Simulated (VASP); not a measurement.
# Si11AsN16 (a cell with a defect) in VASP: further runs

Aim: see how the results for Si11AsN16 (a cell with a defect) move with the level of theory and the settings. Levels: PBE, LDA, r2SCAN. Tasks: single point.

Program: VASP 6.6.1. These are calculated values, not measurements. Logs are shortened: lines on timing, memory, paths and dates and some standing lists are left out, and cuts for length are marked.

### Step 1. The cell of the first run

The cell holds a defect, 28 atoms: a = 7.663 Å, b = 7.663 Å, c = 5.852 Å, α = 90.00°, β = 90.00°, γ = 120.00°.

### Step 2. Single point, PBE

The input, INCAR:

```
SYSTEM = Si11AsN16
PREC     = Accurate       ! precision mode
ENCUT    = 520            ! plane-wave cutoff, eV
EDIFF    = 1E-6           ! SCF threshold, eV
ISMEAR   = -1             ! smearing method
SIGMA    = 0.01           ! smearing width, eV
LREAL    = .False.        ! projectors in reciprocal space
LASPH    = .True.         ! aspherical terms in the spheres
NELM     = 120            ! most SCF steps
ALGO     = Normal         ! electronic algorithm
ISIF     = 2              ! what is computed and relaxed
LWAVE    = .False.        ! write WAVECAR
LCHARG   = .False.        ! write CHGCAR
GGA      = PE             ! functional
NELECT   = 130.0        
NBANDS   = 84             ! bands
GGA_COMPAT= .False.
```

The input, KPOINTS:

```
Automatic mesh
0
Gamma
  1 1 1
  0 0 0
```

The input, POSCAR:

```
Si11AsN16
1.0
    7.6633883346      0.0000000000      0.0000000000
   -3.8316941673      6.6366889768      0.0000000000
    0.0000000000      0.0000000000      5.8522779955
Si N As
11 16 1
Direct
    0.2423115482      0.8272946298      0.3754201149
    0.3808712666      0.2183908386      0.1207592826
    0.8295018210      0.5916114048      0.1324740638
    0.1585649668      0.4002853722      0.3555175576
    0.5978356521      0.7684591295      0.3771483617
    0.7542980828      0.1760391160      0.1274905267
    0.2439215281      0.8306530198      0.8728523210
    0.8422918819      0.6003366238      0.6365401293
    0.1685051481      0.4088635982      0.8710552347
    0.5977314367      0.7656549855      0.8781606357
    0.7785901736      0.1755177239      0.6347707052
    0.3369676630      0.6609001883      0.3700823789
    0.6484954208      0.3327295546      0.1532013702
    0.9778051850      0.6762872819      0.3797955097
    0.3210920414      0.9671446814      0.1231256982
    0.6721410238      0.6977201381      0.1290324006
    0.2274976230      0.2276354615      0.3175288125
    0.0108565936      0.3609504437      0.1092160248
    0.7049038800      0.0316202064      0.3796551808
    0.3386093905      0.6664278694      0.8694285723
    0.7078985746      0.3470587988      0.6825936607
    0.9810992137      0.6903312223      0.8861062138
    0.3152499719      0.9719334307      0.6234662764
    0.6765000421      0.6990153704      0.6270691139
    0.3074997572      0.2874132834      0.8791014939
    0.0365770010      0.3372438993      0.6178589072
    0.7061010772      0.0261585638      0.8813669958
    0.4219051527      0.2644059602      0.6006826455
```

Potentials or basis: VASP PAW PBE potentials, release 64 (Si, N, As).

The run is started by

```console
> cat potpaw_PBE.64/Si/POTCAR potpaw_PBE.64/N/POTCAR potpaw_PBE.64/As/POTCAR > POTCAR
> mpirun -np 1 vasp_gam > vasp.out
```

OUTCAR:

```text
SYSTEM = Si11AsN16
   PREC = Accurate
   ENCUT = 520
   EDIFF = 1E-6
   ISMEAR = -1
   LREAL = .False.
   LASPH = .True.
   NELM = 120
   ISIF = 2
   GGA = PE
   NELECT = 130.0

 ion  position               nearest neighbor table
   1  0.242  0.827  0.375-  23 1.74  15 1.75  12 1.75  14 1.76   7 2.91   7 2.94   5 2.98   4 3.01
                             2 3.02   8 3.07   3 3.09
   2  0.381  0.218  0.121-  17 1.67  25 1.70  15 1.74  13 1.79  28 2.83   7 2.99   4 3.02   1 3.02
                             6 3.04   9 3.05
   3  0.830  0.592  0.132-  14 1.75  16 1.76  22 1.77  13 1.77   8 2.90   6 2.94   8 2.95   5 3.07
                            10 3.09   1 3.09
   4  0.159  0.400  0.356-  17 1.67  26 1.74  18 1.76  12 1.77   9 2.84   6 3.00   1 3.01  11 3.02
                             2 3.02   9 3.02   5 3.13
   5  0.598  0.768  0.377-  12 1.74  16 1.74  19 1.76  24 1.76  10 2.92  10 2.93   1 2.98   3 3.07
                             6 3.10  11 3.10   4 3.13   8 3.14
   6  0.754  0.176  0.127-  13 1.76  18 1.76  27 1.76  19 1.77  11 2.89   3 2.94  11 2.97   4 3.00
                             2 3.04   5 3.10  10 3.11   9 3.14
   7  0.244  0.831  0.873-  15 1.72  23 1.73  20 1.74  22 1.75   1 2.91   1 2.94   9 2.99   2 2.99
                            10 2.99   8 3.01
   8  0.842  0.600  0.637-  21 1.70  22 1.73  14 1.75  24 1.77   3 2.90   3 2.95  28 2.96   7 3.01
                            11 3.04   1 3.07  10 3.08   5 3.14
   9  0.169  0.409  0.871-  26 1.72  25 1.73  20 1.74  18 1.76   4 2.84  11 2.95   7 2.99   4 3.02
[... 6 lines left out ...]
  13  0.648  0.333  0.153-   6 1.76   3 1.77   2 1.79
  14  0.978  0.676  0.380-   3 1.75   8 1.75   1 1.76
  15  0.321  0.967  0.123-   7 1.72   2 1.74   1 1.75
  16  0.672  0.698  0.129-   5 1.74  10 1.75   3 1.76
  17  0.227  0.228  0.318-   4 1.67   2 1.67  28 2.15
[... 8 lines left out ...]
  26  0.037  0.337  0.618-   9 1.72  11 1.73   4 1.74
  27  0.706  0.026  0.881-  10 1.74  11 1.75   6 1.76
  28  0.422  0.264  0.601-  25 1.90  23 1.97  21 2.01  17 2.15   2 2.83   8 2.96

  LATTYP: Found a hexagonal cell.
 ALAT       =     7.6633883346
 C/A-ratio  =     0.7636671587

  Lattice vectors:

 A1 = (   7.6633883346,   0.0000000000,   0.0000000000)
 A2 = (  -3.8316941673,   6.6366889768,   0.0000000000)
 A3 = (   0.0000000000,   0.0000000000,   5.8522779955)

Analysis of symmetry for initial positions (statically):
=====================================================================
 Subroutine PRICEL returns:
 Original cell was already a primitive cell.

 Routine SETGRP: Setting up the symmetry group for a
 hexagonal supercell.

 Subroutine GETGRP returns: Found  1 space group operations
 (whereof  1 operations were pure point group operations)
 out of a pool of 24 trial point group operations.

The static configuration has the point symmetry C_1 .

Analysis of symmetry for dynamics (positions and initial velocities):
[... 149 lines left out ...]
   PSTRESS=    0.0 pullay stress
   NELECT =     130.0000    total number of electrons
   NUPDOWN=      -1.0000    fix difference up-down
   EMIN   =  10.00;   EMAX   =-10.00  energy-range for DOS
   EFERMI =   0.00;   METHOD = LEGACY
   ISMEAR =    -1;   SIGMA  =   0.01  broadening in eV -4-tet -1-fermi 0-gaus
   EFERMI_NEDOS =   21; number of points for ismear=-14 and -15
   IALGO  =     38    algorithm
   IMIX   =      4    mixing-type and parameters
     AMIX     =   0.40;   BMIX     =  1.00
     AMIX_MAG =   1.60;   BMIX_MAG =  1.00
  volume/ion in A,a.u.               =      10.63        71.74
  Fermi-wavevector in a.u.,A,eV,Ry     =   1.242101  2.347230 20.991267  1.542815
  Thomas-Fermi vector in A             =   2.376470
   LORBIT       =      0    0 simple, 1 ext, 2 COOP (PROOUT), +10 PAW based schemes
   GGA     = PE    functional components
   LHFCALC =     F    Hartree Fock is set to
   AEXX    =    0.0000 exact exchange contribution
   IVDW    =     0    specifies the selected vdW correction
   LEPSILON=     F    determine dielectric tensor
   LRPA    =     F    only Hartree local field effects (RPA)
 non-spin polarized calculation
  energy-cutoff  :      520.00
  volume of cell :      297.64
 maximum number of plane-waves:      3980
 NGX is ok and might be reduce to    60
   NGX = 29   NGY = 29   NGZ = 21

 number of electron     130.0000005 magnetization

 Free energy of the ion-electron system (eV)
  ---------------------------------------------------
  ext. energy  EPLUGINS =         0.00000000
  ---------------------------------------------------
  free energy    TOTEN  =      -209.56632274 eV

  energy without entropy =     -209.56632274  energy(sigma->0) =     -209.56632274

 E-fermi :   8.1590     XC(G=0): -10.8315

 val. band max:        7.9069667763   @ k =   0.0000   0.0000   0.0000
 cond. band min:      10.0838051050   @ k =   0.0000   0.0000   0.0000
 fundamental gap:      2.1768383287
 Fermi energy:         8.1590278833

 k-point     1 :       0.0000    0.0000    0.0000
  band No.  band energies     occupation
      1     -11.5544      2.00000
      2     -10.0874      2.00000
      3     -10.0718      2.00000
      4      -9.4763      2.00000
      5      -9.3685      2.00000
      6      -9.2677      2.00000
[... 69 lines left out ...]
     76      12.7717      0.00000
     77      13.1881      0.00000
 [bands above 77 left out]

------------------------ aborting loop because EDIFF is reached ----------------------------------------

  FORCE on cell =-STRESS in cart. coord.  units (eV):
  Direction    XX          YY          ZZ          XY          YZ          ZX
  --------------------------------------------------------------------------------------
  -------------------------------------------------------------------------------------
  Total       15.2636124      4.6854777     40.6444571     -2.1459537      3.0851632      5.8988341
  in kB       82.1619361     25.2212851    218.7835489    -11.5513752     16.6070109     31.7526167
  external PRESSURE =     108.7222567 kB  Pullay stress =       0.0000000 kB

 VOLUME and BASIS-vectors are now :
 -----------------------------------------------------------------------------
  energy-cutoff  :      520.00
  volume of cell :      297.64
      direct lattice vectors                 reciprocal lattice vectors
     7.663388335  0.000000000  0.000000000     0.130490581  0.075338772  0.000000000
    -3.831694167  6.636688977  0.000000000     0.000000000  0.150677545  0.000000000
     0.000000000  0.000000000  5.852277995     0.000000000  0.000000000  0.170873633

 POSITION                                       TOTAL-FORCE (eV/Angst)
 -----------------------------------------------------------------------------------
     -1.31301      5.49050      2.19706        -0.121245      0.323901     -0.121904
      2.08196      1.44939      0.70672        -0.792082      0.038629      0.055375
      4.08992      3.92634      0.77528         0.208463      0.361951      0.015867
     -0.31863      2.65657      2.08059        -0.183407      0.024222      0.226280
      1.63695      5.10002      2.20718         0.331954     -0.259733     -0.060366
      5.10595      1.16832      0.74611         0.264765     -0.140049     -0.152325
[... 20 lines left out ...]
      5.31090      0.17361      5.15800         0.132597      0.441383     -0.047016
      2.22010      1.75478      3.51536        -0.417432      0.158015      0.375628
 -----------------------------------------------------------------------------------
    total drift:                               -0.000627     -0.000150      0.000254

  FREE ENERGIE OF THE ION-ELECTRON SYSTEM (eV)
  ---------------------------------------------------
  free  energy   TOTEN  =      -209.5663227398 eV

  energy  without entropy=     -209.5663227398  energy(sigma->0) =     -209.56632274
```

Wall time 35 s (1 thread of Intel Xeon 6975P-C (Granite Rapids), shared host); peak memory 0.41 GiB.

What came out:

```
Free energy   : -209.5663 eV
Largest force : 1.169 eV/Å
```

Forces on the atoms (eV/Å):
```
Si  -0.121  0.324 -0.122
Si  -0.792  0.039  0.055
Si   0.208  0.362  0.016
Si  -0.183  0.024  0.226
Si   0.332 -0.260 -0.060
Si   0.265 -0.140 -0.152
Si  -0.111  0.218  0.255
Si   0.173  0.636 -0.007
Si  -0.084 -0.118 -0.021
Si   0.296 -0.138  0.081
Si   0.395 -0.413  0.055
N   -0.033 -0.034  0.231
N   -0.410 -0.226  0.082
N   -0.389 -0.266  0.188
N    0.232 -0.746  0.084
N   -0.452  0.305  0.049
N    0.732 -0.495 -0.765
N   -0.091  0.149 -0.175
N   -0.077  0.643  0.087
N    0.030 -0.001  0.021
N    0.139 -0.116 -0.315
N   -0.501  0.086 -0.193
N   -0.029 -0.527 -0.240
N   -0.307  0.264  0.034
N    0.423 -0.100  0.285
N    0.639 -0.068 -0.028
N    0.133  0.441 -0.047
As  -0.417  0.158  0.376
```

Levels at points of the mesh, in eV from the Fermi level:
| k point | band 61 | band 62 | band 63 | band 64 | band 65 | band 66 | band 67 | band 68 | band 69 | band 70 |
| --- | --- | --- | --- | --- | --- | --- | --- | --- | --- | --- |
| (0.00, 0.00, 0.00) | -2.46 | -2.06 | -1.98 | -1.78 | -0.25 | 1.92 | 2.32 | 2.76 | 2.79 | 2.95 |

Caveat: the k points lie up to 1.07 Å⁻¹ apart, too coarse for converged energies, forces and pressures; the cell carries a net charge on a neutralising background, which shifts energy and pressure; the cell is charged against a uniform background, so pressure and absolute levels hang on convention.

### Step 3. Single point, PBE

The input, INCAR:

```
PREC = Accurate
ENCUT = 520
EDIFF = 1E-6
ISMEAR = 0
SIGMA = 0.01
LREAL = False
LASPH = True
NELM = 120
ALGO = Normal
ISIF = 2
LWAVE = False
LCHARG = False
GGA = PE
NBANDS = 84
NELECT = 130.0
GGA_COMPAT = False
```

The input, KPOINTS:

```
Automatic mesh
0
Gamma
  1 1 1
  0.25 0.25 0.25
```

POSCAR: that of step 2 with these lines changed.

```diff
@@ -2,5 +2,5 @@
 1.0
-    7.6633883346      0.0000000000      0.0000000000
-   -3.8316941673      6.6366889768      0.0000000000
-    0.0000000000      0.0000000000      5.8522779955
+    7.6633883300      0.0000000000      0.0000000000
+   -3.8316941700      6.6366889800      0.0000000000
+    0.0000000000      0.0000000000      5.8522780000
 Si N As
```

Potentials or basis: VASP PAW PBE potentials, release 64 (Si, N, As).

The run is started by

```console
> cat potpaw_PBE.64/Si/POTCAR potpaw_PBE.64/N/POTCAR potpaw_PBE.64/As/POTCAR > POTCAR
> mpirun -np 1 vasp_std > vasp.out
```

Wall time 2.4 min (1 thread of Intel Xeon 6975P-C (Granite Rapids), shared host); peak memory 0.45 GiB.

Results (log left out):

```yaml
Free_energy: -213.6081 eV
Largest_force: 0.327 eV/Å
```

Forces in eV/Å, atoms in the order of the input:
```
Si  -0.096 -0.085  0.057
Si   0.021  0.104  0.008
Si   0.001 -0.033  0.003
Si  -0.067  0.027  0.071
Si   0.052 -0.085  0.031
Si   0.087  0.193 -0.085
Si  -0.075 -0.066  0.018
Si  -0.006  0.007 -0.040
Si  -0.002  0.032 -0.114
Si   0.028 -0.087  0.011
Si   0.083  0.106  0.001
N   -0.028  0.004  0.053
N   -0.024 -0.054 -0.112
N    0.062  0.120  0.015
N   -0.016 -0.107 -0.028
N   -0.022  0.022  0.021
N    0.076  0.104 -0.091
N   -0.207 -0.236  0.093
N   -0.017  0.077  0.034
N    0.031 -0.048  0.078
N   -0.043 -0.086  0.005
N    0.042  0.112 -0.041
N    0.048 -0.186 -0.012
N   -0.041  0.013  0.057
N   -0.017  0.016 -0.004
N   -0.020 -0.048  0.014
N   -0.017  0.055  0.034
As   0.166  0.128 -0.076
```

Levels at points of the mesh, in eV from the Fermi level:
```csv
k point,band 63,band 64,band 65,band 66,band 67,band 68
"(0.25, 0.25, 0.25)",-2.42,-2.16,-0.05,2.11,2.83,3.28
```

Caveat: the cell carries a net charge on a neutralising background, which shifts energy and pressure; the cell is charged against a uniform background, so pressure and absolute levels hang on convention.

### Step 4. Single point, LDA

The input, INCAR:

```
PREC = Accurate
ENCUT = 520
EDIFF = 1E-6
ISMEAR = -1
SIGMA = 0.01
LREAL = F
LASPH = T
NELM = 120
ALGO = Normal
ISIF = 2
LWAVE = F
LCHARG = F
GGA = CA
NELECT = 130.0
NBANDS = 84
GGA_COMPAT = F
```

KPOINTS is that of step 3.

POSCAR: that of step 3 with these lines changed.

```diff
@@ -2,5 +2,5 @@
 1.0
-    7.6633883300      0.0000000000      0.0000000000
-   -3.8316941700      6.6366889800      0.0000000000
-    0.0000000000      0.0000000000      5.8522780000
+    7.6633883346      0.0000000000      0.0000000000
+   -3.8316941673      6.6366889768      0.0000000000
+    0.0000000000      0.0000000000      5.8522779955
 Si N As
```

Potentials or basis: VASP PAW LDA potentials, release 64 (Si, N, As).

The run is started by

```console
> cat potpaw_LDA.64/Si/POTCAR potpaw_LDA.64/N/POTCAR potpaw_LDA.64/As/POTCAR > POTCAR
> mpirun -np 1 vasp_std > vasp.out
```

Run time: 1.8 min. Hardware: 1 thread of Intel Xeon 6975P-C (Granite Rapids), shared host; peak memory 0.37 GiB.

It converged, with:

```yaml
Free_energy: -237.7056 eV
Largest_force: 0.463 eV/Å
```

Forces on the atoms (eV/Å):
```
Si  -0.086 -0.083  0.051
Si  -0.011  0.039 -0.003
Si  -0.019 -0.023  0.016
Si  -0.074 -0.024  0.084
Si   0.027 -0.077  0.015
Si   0.087  0.223 -0.080
Si  -0.057 -0.064  0.031
Si  -0.011 -0.021  0.004
Si   0.000  0.060 -0.143
Si  -0.004 -0.074  0.016
Si   0.047  0.165  0.039
N   -0.047  0.033  0.047
N    0.020 -0.064 -0.167
N    0.075  0.063  0.016
N   -0.068 -0.119 -0.029
N   -0.053  0.017  0.023
N    0.214  0.384 -0.143
N   -0.130 -0.293  0.108
N   -0.055  0.082  0.030
N    0.020 -0.041  0.093
N   -0.015 -0.054 -0.093
N    0.071  0.004 -0.068
N    0.045 -0.205 -0.024
N   -0.075 -0.027  0.060
N    0.050  0.088 -0.018
N   -0.045 -0.031  0.019
N   -0.078  0.074  0.025
As   0.172 -0.032  0.091
```

Levels at points of the mesh, in eV from the Fermi level:
```tsv
k point	band 61	band 62	band 63	band 64	band 65	band 66	band 67	band 68	band 69	band 70
(0.25, 0.25, 0.25)	-2.90	-2.71	-2.60	-2.35	-0.27	1.83	2.54	2.95	3.11	3.30
```

Caveat: the cell carries a net charge on a neutralising background, which shifts energy and pressure; the cell is charged against a uniform background, so pressure and absolute levels hang on convention.

### Step 5. Single point, PBE

The input, INCAR:

```
SYSTEM = Si11AsN16
PREC = Accurate
ENCUT = 520
EDIFF = 1E-6
ISMEAR = 0
SIGMA = 0.01
LREAL = .FALSE.
LASPH = .TRUE.
NELM = 120
ALGO = Normal
ISIF = 2
LWAVE = .FALSE.
LCHARG = .TRUE.
GGA = PE
LELF = .TRUE.
LVHAR = .TRUE.
NBANDS = 84
NELECT = 130.0
GGA_COMPAT = .FALSE.
```

KPOINTS is that of step 4.

POSCAR is that of step 4.

Potentials or basis: VASP PAW PBE potentials, release 64 (Si, N, As).

The run is started by

```console
> cat potpaw_PBE.64/Si/POTCAR potpaw_PBE.64/N/POTCAR potpaw_PBE.64/As/POTCAR > POTCAR
> mpirun -np 1 vasp_std > vasp.out
```

It took 2.5 min on 1 thread of Intel Xeon 6975P-C (Granite Rapids), shared host; peak memory 0.46 GiB.

The run converged. Its results:

* Free energy: -213.6081 eV
* Largest force: 0.327 eV/Å

Forces in eV/Å, atoms in the order of the input:
```
Si  -0.096 -0.085  0.057
Si   0.021  0.104  0.008
Si   0.001 -0.033  0.003
Si  -0.067  0.027  0.071
Si   0.052 -0.085  0.031
Si   0.087  0.193 -0.085
Si  -0.075 -0.066  0.018
Si  -0.006  0.007 -0.040
Si  -0.002  0.032 -0.114
Si   0.028 -0.087  0.011
Si   0.083  0.106  0.001
N   -0.028  0.004  0.053
N   -0.024 -0.054 -0.112
N    0.062  0.120  0.015
N   -0.016 -0.107 -0.028
N   -0.022  0.022  0.021
N    0.076  0.104 -0.091
N   -0.207 -0.236  0.093
N   -0.017  0.077  0.034
N    0.031 -0.048  0.078
N   -0.043 -0.086  0.005
N    0.042  0.112 -0.041
N    0.048 -0.186 -0.012
N   -0.041  0.013  0.057
N   -0.017  0.016 -0.004
N   -0.020 -0.048  0.014
N   -0.017  0.055  0.034
As   0.166  0.128 -0.076
```

Levels at points of the mesh, in eV from the Fermi level:
```tsv
k point	band 63	band 64	band 65	band 66	band 67	band 68
(0.25, 0.25, 0.25)	-2.42	-2.16	-0.05	2.11	2.83	3.28
```

Caveat: the cell carries a net charge on a neutralising background, which shifts energy and pressure; the cell is charged against a uniform background, so pressure and absolute levels hang on convention.

### Step 6. Single point, r2SCAN

POSCAR is that of step 5.

The input, INCAR.step1:

```
SYSTEM = Si11AsN16
ALGO = Normal
EDIFF = 1E-5
ENCUT = 580
GGA = PE
GGA_COMPAT = .FALSE.
ISMEAR = -1
LASPH = .TRUE.
LCHARG = .FALSE.
LREAL = .FALSE.
LWAVE = .TRUE.
NBANDS = 84
NELECT = 130.0
NELM = 120
PREC = Accurate
SIGMA = 0.01
```

The input, INCAR.step2:

```
SYSTEM = Si11AsN16
ALGO = Normal
EDIFF = 1E-6
ENCUT = 580
GGA_COMPAT = .FALSE.
ISIF = 2
ISMEAR = -1
ISTART = 1
LASPH = .TRUE.
LCHARG = .FALSE.
LMIXTAU = .TRUE.
LREAL = .FALSE.
LWAVE = .FALSE.
METAGGA = R2SCAN
NBANDS = 84
NELECT = 130.0
NELM = 120
PREC = Accurate
SIGMA = 0.01
```

KPOINTS is that of step 5.

Potentials or basis: VASP PAW PBE potentials, release 64 (Si, N, As).

The run is started by

```console
> cat potpaw_PBE.64/Si/POTCAR potpaw_PBE.64/N/POTCAR potpaw_PBE.64/As/POTCAR > POTCAR
> cp INCAR.step1 INCAR
> mpirun -np 1 vasp_std > vasp.out
> cp INCAR.step2 INCAR
> mpirun -np 1 vasp_std > vasp.out
```

Wall time 6.9 min (1 thread of Intel Xeon 6975P-C (Granite Rapids), shared host); peak memory 0.51 GiB.

It converged, with:

| Property | Result |
| --- | --- |
| Free energy | -278.8856 eV |
| Largest force | 0.407 eV/Å |

Forces in eV/Å, atoms in the order of the input:
```
Si  -0.125 -0.103 -0.023
Si  -0.081 -0.016  0.048
Si  -0.124  0.047  0.042
Si  -0.020 -0.125  0.082
Si   0.087 -0.085  0.031
Si   0.166  0.259 -0.063
Si  -0.107 -0.074  0.131
Si  -0.086 -0.007  0.010
Si  -0.016  0.037 -0.188
Si   0.048 -0.036 -0.005
Si   0.106  0.233  0.043
N   -0.040  0.040  0.068
N    0.053 -0.058 -0.211
N    0.060  0.074  0.036
N   -0.096 -0.172 -0.057
N   -0.085  0.054  0.018
N    0.124  0.308 -0.234
N   -0.066 -0.313  0.102
N   -0.060  0.120  0.033
N    0.014 -0.037  0.086
N   -0.004 -0.127 -0.150
N    0.065  0.032 -0.095
N    0.023 -0.128 -0.039
N   -0.080  0.092  0.094
N    0.150  0.000 -0.123
N   -0.018 -0.055  0.047
N   -0.064  0.103  0.030
As   0.174 -0.062  0.288
```

Levels at points of the mesh, in eV from the Fermi level:
| k point | band 62 | band 63 | band 64 | band 65 | band 66 | band 67 | band 68 | band 69 |
| --- | --- | --- | --- | --- | --- | --- | --- | --- |
| (0.25, 0.25, 0.25) | -2.95 | -2.84 | -2.56 | -0.27 | 2.17 | 2.98 | 3.50 | 3.68 |

Caveat: the cell carries a net charge on a neutralising background, which shifts energy and pressure; the cell is charged against a uniform background, so pressure and absolute levels hang on convention; the PAW data sets were made with another functional, which shifts forces and pressure a little.
